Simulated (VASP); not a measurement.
# YbGe2Pd2 (I4/mmm) in VASP: further runs

Aim: see how the results for YbGe2Pd2 move with the level of theory and the settings. Levels: r2SCAN, r2SCAN+D4. Tasks: single point.

Program: VASP 6.6.1. These are calculated values, not measurements. Logs are shortened: lines on timing, memory, paths and dates and some standing lists are left out, and cuts for length are marked.

## (1) The cell of the first run

It takes space group I4/mmm (No. 139, tetragonal). The conventional cell has a = 4.263 Å, b = 4.263 Å, c = 9.953 Å, α = 90.00°, β = 90.00°, γ = 90.00°. Within 4.3 Å of Yb (site symmetry 4/mmm) lie 10 Ge at 3.26 to 3.73 Å and 8 Pd at 3.28 Å and 4 Yb at 4.26 Å. Ge (site symmetry 4mm) has 4 Pd at 2.47 Å and 1 Ge at 2.49 Å and 4 Yb at 3.26 Å within 3.3 Å. Pd (site symmetry -4m2) has 4 Ge at 2.47 Å and 4 Pd at 3.01 Å and 4 Yb at 3.28 Å within 3.3 Å.

## (2) Single point, r2SCAN

File POSCAR:

```
YbGe2Pd2
1.0
    0.0000000000      4.2634580000      0.0000000000
    4.2634580000      0.0000000000      0.0000000000
    2.1317290000      2.1317290000     -4.9764060000
Yb Ge Pd
1 2 2
Direct
    0.0000000000      0.0000000000      0.0000000000
    0.3750000000      0.3750000000      0.2500000000
    0.6250000000      0.6250000000      0.7500000000
    0.7500000000      0.2500000000      0.5000000000
    0.2500000000      0.7500000000      0.5000000000
```

File INCAR.step1:

```
SYSTEM = YbGe2Pd2
  ALGO = Normal
  EDIFF = 1E-4
  ENCUT = 520
  GGA = PE
  ISMEAR = -5
  LASPH = .TRUE.
  LCHARG = .FALSE.
  LREAL = .FALSE.
  LWAVE = .TRUE.
  NBANDS = 44
  NELM = 100
  PREC = Accurate
  SIGMA = 0.1
```

File INCAR.step2:

```
SYSTEM = YbGe2Pd2
  ALGO = Normal
  EDIFF = 1E-6
  ENCUT = 520
  ISIF = 2
  ISMEAR = -5
  ISTART = 1
  LASPH = .TRUE.
  LCHARG = .FALSE.
  LMIXTAU = .TRUE.
  LREAL = .FALSE.
  LWAVE = .FALSE.
  METAGGA = R2SCAN
  NBANDS = 44
  NELM = 100
  PREC = Accurate
  SIGMA = 0.1
```

File KPOINTS:

```
k-points
0
G
  5 5 5
  0 0 0
```

Potentials or basis: VASP PAW PBE potentials, release 64 (Yb, Ge_d, Pd).

Launch:

```console
$ cat potpaw_PBE.64/Yb/POTCAR potpaw_PBE.64/Ge_d/POTCAR potpaw_PBE.64/Pd/POTCAR > POTCAR
$ cp INCAR.step1 INCAR
$ mpirun -np 1 vasp_std > vasp.out
$ cp INCAR.step2 INCAR
$ mpirun -np 1 vasp_std > vasp.out
```

OUTCAR:

```text
SYSTEM = YbGe2Pd2
   EDIFF = 1E-6
   ENCUT = 520
   ISIF = 2
   ISMEAR = -5
   ISTART = 1
   LASPH = .TRUE.
   LREAL = .FALSE.
   METAGGA = R2SCAN
   NELM = 100
   PREC = Accurate

 ion  position               nearest neighbor table
   1  0.000  0.000  0.000-   3 3.26   3 3.26   3 3.26   2 3.26   3 3.26   2 3.26   2 3.26   2 3.26
                             5 3.28   4 3.28   5 3.28   4 3.28   4 3.28   5 3.28   5 3.28   4 3.28
   2  0.375  0.375  0.250-   4 2.47   5 2.47   5 2.47   4 2.47   3 2.49   1 3.26   1 3.26   1 3.26
                             1 3.26
   3  0.625  0.625  0.750-   5 2.47   4 2.47   4 2.47   5 2.47   2 2.49   1 3.26   1 3.26   1 3.26
                             1 3.26
   4  0.750  0.250  0.500-   2 2.47   2 2.47   3 2.47   3 2.47   5 3.01   5 3.01   5 3.01   5 3.01
                             1 3.28   1 3.28   1 3.28   1 3.28
   5  0.250  0.750  0.500-   2 2.47   2 2.47   3 2.47   3 2.47   4 3.01   4 3.01   4 3.01   4 3.01
                             1 3.28   1 3.28   1 3.28   1 3.28

  LATTYP: Found a body centered tetragonal cell.
 ALAT       =     4.2634580000
 C/A-ratio  =     2.3344458888

  Lattice vectors:

 A1 = (  -2.1317290000,   2.1317290000,   4.9764060000)
 A2 = (   2.1317290000,  -2.1317290000,   4.9764060000)
 A3 = (   2.1317290000,   2.1317290000,  -4.9764060000)

Analysis of symmetry for initial positions (statically):
=====================================================================
 Subroutine PRICEL returns:
 Original cell was already a primitive cell.

 Routine SETGRP: Setting up the symmetry group for a
 body centered tetragonal supercell.

 Subroutine GETGRP returns: Found 16 space group operations
 (whereof 16 operations were pure point group operations)
 out of a pool of 16 trial point group operations.

The static configuration has the point symmetry D_4h.

Analysis of symmetry for dynamics (positions and initial velocities):
=====================================================================
 Subroutine PRICEL returns:
 Original cell was already a primitive cell.

 Routine SETGRP: Setting up the symmetry group for a
 body centered tetragonal supercell.

 Subroutine GETGRP returns: Found 16 space group operations
 (whereof 16 operations were pure point group operations)
 out of a pool of 16 trial point group operations.

The dynamic configuration has the point symmetry D_4h.

 Subroutine INISYM returns: Found 16 space group operations
 (whereof 16 operations are pure point group operations),
 and found     1 'primitive' translations

----------------------------------------------------------------------------------------

                                     Primitive cell

  volume of cell :      90.4565

  direct lattice vectors                    reciprocal lattice vectors
     0.000000000  4.263458000  0.000000000     0.000000000  0.234551390  0.100474117
     4.263458000  0.000000000  0.000000000     0.234551390  0.000000000  0.100474117
     2.131729000  2.131729000 -4.976406000     0.000000000  0.000000000 -0.200948235

  length of vectors
     4.263458000  4.263458000  5.818346306     0.255165442  0.255165442  0.200948235

  position of ions in fractional coordinates (direct lattice)
     0.000000000  0.000000000  0.000000000
     0.375000000  0.375000000  0.250000000
     0.625000000  0.625000000  0.750000000
     0.750000000  0.250000000  0.500000000
     0.250000000  0.750000000  0.500000000

  ion indices of the primitive-cell ions
   primitive index   ion index
                 1           1
                 2           2
                 3           3
                 4           4
                 5           5

----------------------------------------------------------------------------------------

 KPOINTS: k-points

Automatic generation of k-mesh.
 Grid dimensions read from file:
 generate k-points for:    5    5    5

 Generating k-lattice:

  Cartesian coordinates                     Fractional coordinates (reciprocal lattice)
     0.000000000  0.046910278  0.020094823     0.200000000  0.000000000  0.000000000
     0.046910278  0.000000000  0.020094823     0.000000000  0.200000000  0.000000000
     0.000000000  0.000000000 -0.040189647     0.000000000  0.000000000  0.200000000

  Length of vectors
     0.051033088  0.051033088  0.040189647

  Shift w.r.t. Gamma in fractional coordinates (k-lattice)
     0.000000000  0.000000000  0.000000000

 TETIRR: Found    299 inequivalent tetrahedra from      750

 Subroutine IBZKPT returns following result:
 ===========================================

 Found     18 irreducible k-points:

 Following reciprocal coordinates:
            Coordinates               Weight
  0.000000  0.000000  0.000000      1.000000
  0.200000  0.000000  0.000000      8.000000
  0.400000  0.000000  0.000000      8.000000
  0.200000  0.200000  0.000000      8.000000
  0.400000  0.200000  0.000000     16.000000
 -0.400000  0.200000 -0.000000     16.000000
[... 10 lines left out ...]
  0.000000  0.000000  0.400000      2.000000
 -0.200000  0.000000  0.400000      4.000000
   k-points           NKPTS =     18   k-points in BZ     NKDIM =     18   number of bands    NBANDS=     44
   number of dos      NEDOS =    301   number of ions     NIONS =      5
   total plane-waves  NPLWV =  49152
   dimension x,y,z NGX =    32 NGY =   32 NGZ =   48
   dimension x,y,z NGXF=    64 NGYF=   64 NGZF=   96
   ions per type =               1   2   2
   NGX,Y,Z   is equivalent  to a cutoff of  12.48, 12.48, 13.71 a.u.
   NGXF,Y,Z  is equivalent  to a cutoff of  24.96, 24.96, 27.43 a.u.
 SYSTEM =  YbGe2Pd2
   PREC   = accura    normal or accurate (medium, high low for compatibility)
   ISTART =      1    job   : 0-new  1-cont  2-samecut
   ICHARG =      0    charge: 1-file 2-atom 10-const
   ISPIN  =      1    spin polarized calculation?
   LNONCOLLINEAR =      F non collinear calculations
   LSORBIT =      F    spin-orbit coupling
   LASPH  =      T    aspherical Exc in radial PAW
   ENCUT  =  520.0 eV  38.22 Ry    6.18 a.u.   7.93  7.93 10.82*2*pi/ulx,y,z
   NELM   =    100;   NELMIN=  2; NELMDL=  0     # of ELM steps
   EDIFF  = 0.1E-05   stopping-criterion for ELM
   LREAL  =      F    real-space projection
   EDIFFG = 0.1E-04   stopping-criterion for IOM
   NSW    =      0    number of steps for IOM
   IBRION =     -1    ionic relax: 0-MD 1-quasi-New 2-CG
   NFREE  =      0    steps in history (QN), initial steepest desc. (CG)
   ISIF   =      2    stress and relaxation
   ISYM   =      2    0-nonsym 1-usesym 2-fastsym
   POTIM  = 0.5000    time-step for ionic-motion
   TEBEG  =    0.0;   TEEND  =   0.0 temperature during run
   PSTRESS=    0.0 pullay stress
   NELECT =      72.0000    total number of electrons
   NUPDOWN=      -1.0000    fix difference up-down
   EMIN   =  10.00;   EMAX   =-10.00  energy-range for DOS
   EFERMI =   0.00;   METHOD = LEGACY
   ISMEAR =    -5;   SIGMA  =   0.10  broadening in eV -4-tet -1-fermi 0-gaus
   EFERMI_NEDOS =   21; number of points for ismear=-14 and -15
   IALGO  =     38    algorithm
   IMIX   =      4    mixing-type and parameters
     AMIX     =   0.40;   BMIX     =  1.00
     AMIX_MAG =   1.60;   BMIX_MAG =  1.00
  volume/ion in A,a.u.               =      18.09       122.09
  Fermi-wavevector in a.u.,A,eV,Ry     =   1.517187  2.867067 31.318651  2.301856
  Thomas-Fermi vector in A             =   2.626476
   LORBIT       =      0    0 simple, 1 ext, 2 COOP (PROOUT), +10 PAW based schemes
   METAGGA = R2SCAN    functional components
   LHFCALC =     F    Hartree Fock is set to
   AEXX    =    0.0000 exact exchange contribution
   IVDW    =     0    specifies the selected vdW correction
   LEPSILON=     F    determine dielectric tensor
   LRPA    =     F    only Hartree local field effects (RPA)
 non-spin polarized calculation
 Fermi weights with tetrahedron method with Bloechl corrections
  energy-cutoff  :      520.00
  volume of cell :       90.46
 maximum number of plane-waves:      2464
   NGX = 15   NGY = 15   NGZ = 21

 number of electron      72.0000024 magnetization

 Free energy of the ion-electron system (eV)
  ---------------------------------------------------
  ext. energy  EPLUGINS =         0.00000000
  ---------------------------------------------------
  free energy    TOTEN  =      -113.03039030 eV

  energy without entropy =     -113.03039030  energy(sigma->0) =     -113.03039030

 E-fermi :   7.0105     XC(G=0): -12.8685

 val. band max:        6.9881955243   @ k =  -0.4000   0.0000   0.2000
 cond. band min:       7.0838096275   @ k =  -0.4000   0.2000  -0.0000
 fundamental gap:      0.0956141032
 Fermi energy:         7.0104704614

 k-point     1 :       0.0000    0.0000    0.0000
  band No.  band energies     occupation
      1     -46.2372      2.00000
      2     -18.3506      2.00000
      3     -18.2805      2.00000
      4     -18.2805      2.00000
      5     -18.2061      2.00000
      6     -18.1979      2.00000
[... 36 lines left out ...]
     43      12.3152      0.00000
     44      12.3273      0.00000

 k-point     2 :       0.2000    0.0000    0.0000
  band No.  band energies     occupation
      1     -46.2369      2.00000
      2     -18.3515      2.00000
      3     -18.2800      2.00000
      4     -18.2788      2.00000
      5     -18.2069      2.00000
      6     -18.2002      2.00000
[... 36 lines left out ...]
     43      12.6402      0.00000
     44      13.1805      0.00000

 k-point     3 :       0.4000    0.0000    0.0000
  band No.  band energies     occupation
      1     -46.2365      2.00000
      2     -18.3530      2.00000
      3     -18.2779      2.00000
      4     -18.2738      2.00000
      5     -18.2175      2.00000
      6     -18.2089      2.00000
[... 694 lines left out ...]
     43      11.8129      0.00000
     44      12.4194      0.00000

 k-point    18 :      -0.2000    0.0000    0.4000
  band No.  band energies     occupation
      1     -46.2369      2.00000
      2     -18.3521      2.00000
      3     -18.2807      2.00000
      4     -18.2795      2.00000
      5     -18.2097      2.00000
      6     -18.1957      2.00000
[... 36 lines left out ...]
     43      11.2785      0.00000
     44      11.7198      0.00000

------------------------ aborting loop because EDIFF is reached ----------------------------------------

  FORCE on cell =-STRESS in cart. coord.  units (eV):
  Direction    XX          YY          ZZ          XY          YZ          ZX
  --------------------------------------------------------------------------------------
  -------------------------------------------------------------------------------------
  Total        1.8066660      1.8066660      1.5420244      0.0000000      0.0000000      0.0000000
  in kB       31.9999036     31.9999036     27.3125379      0.0000000      0.0000000      0.0000000
  external PRESSURE =      30.4374484 kB  Pullay stress =       0.0000000 kB

 VOLUME and BASIS-vectors are now :
 -----------------------------------------------------------------------------
  energy-cutoff  :      520.00
  volume of cell :       90.46
      direct lattice vectors                 reciprocal lattice vectors
     0.000000000  4.263458000  0.000000000     0.000000000  0.234551390  0.100474117
     4.263458000  0.000000000  0.000000000     0.234551390  0.000000000  0.100474117
     2.131729000  2.131729000 -4.976406000     0.000000000  0.000000000 -0.200948235

 POSITION                                       TOTAL-FORCE (eV/Angst)
 -----------------------------------------------------------------------------------
      0.00000      0.00000      0.00000        -0.000000      0.000000      0.000000
      2.13173      2.13173     -1.24410         0.000000      0.000000      0.645027
      4.26346      4.26346     -3.73230        -0.000000     -0.000000     -0.645027
      2.13173      4.26346     -2.48820         0.000000     -0.000000      0.000000
      4.26346      2.13173     -2.48820        -0.000000      0.000000      0.000000
 -----------------------------------------------------------------------------------
    total drift:                                0.000000     -0.000000     -0.000000

  FREE ENERGIE OF THE ION-ELECTRON SYSTEM (eV)
  ---------------------------------------------------
  free  energy   TOTEN  =      -113.0303903048 eV

  energy  without entropy=     -113.0303903048  energy(sigma->0) =     -113.03039030
```

It took 7.2 min on 1 thread of AMD EPYC 9R45 (Zen 5), shared host; peak memory 0.25 GiB.

Results:

```yaml
Free_energy: -113.0304 eV
Pressure: 3.0 GPa
Largest_force: 0.645 eV/Å
Band_gap_on_the_k_mesh: zero (bands 36 and 37 overlap by 1.57 eV)
```

Forces on the atoms (eV/Å):
```
Yb   0.000  0.000  0.000
Ge   0.000  0.000  0.645
Ge   0.000  0.000 -0.645
Pd   0.000  0.000  0.000
Pd   0.000  0.000  0.000
```

Levels at points of the mesh, in eV from the Fermi level:
```
           k point  band 34  band 35  band 36  band 37  band 38  band 39
(0.00, 0.00, 0.00)    -0.39    -0.38    -0.35     0.74     1.92     1.92
```

Caveat: the cell stands under pressure; the PAW data sets were made with another functional, which shifts forces and pressure a little; spin-orbit coupling is left out, which moves the levels of the heavy elements; tetrahedron occupations give inexact forces and stress in metals.

[end of part 1 of 2]

The gap in the log of VASP goes by the Fermi energy; the results here count the filled bands.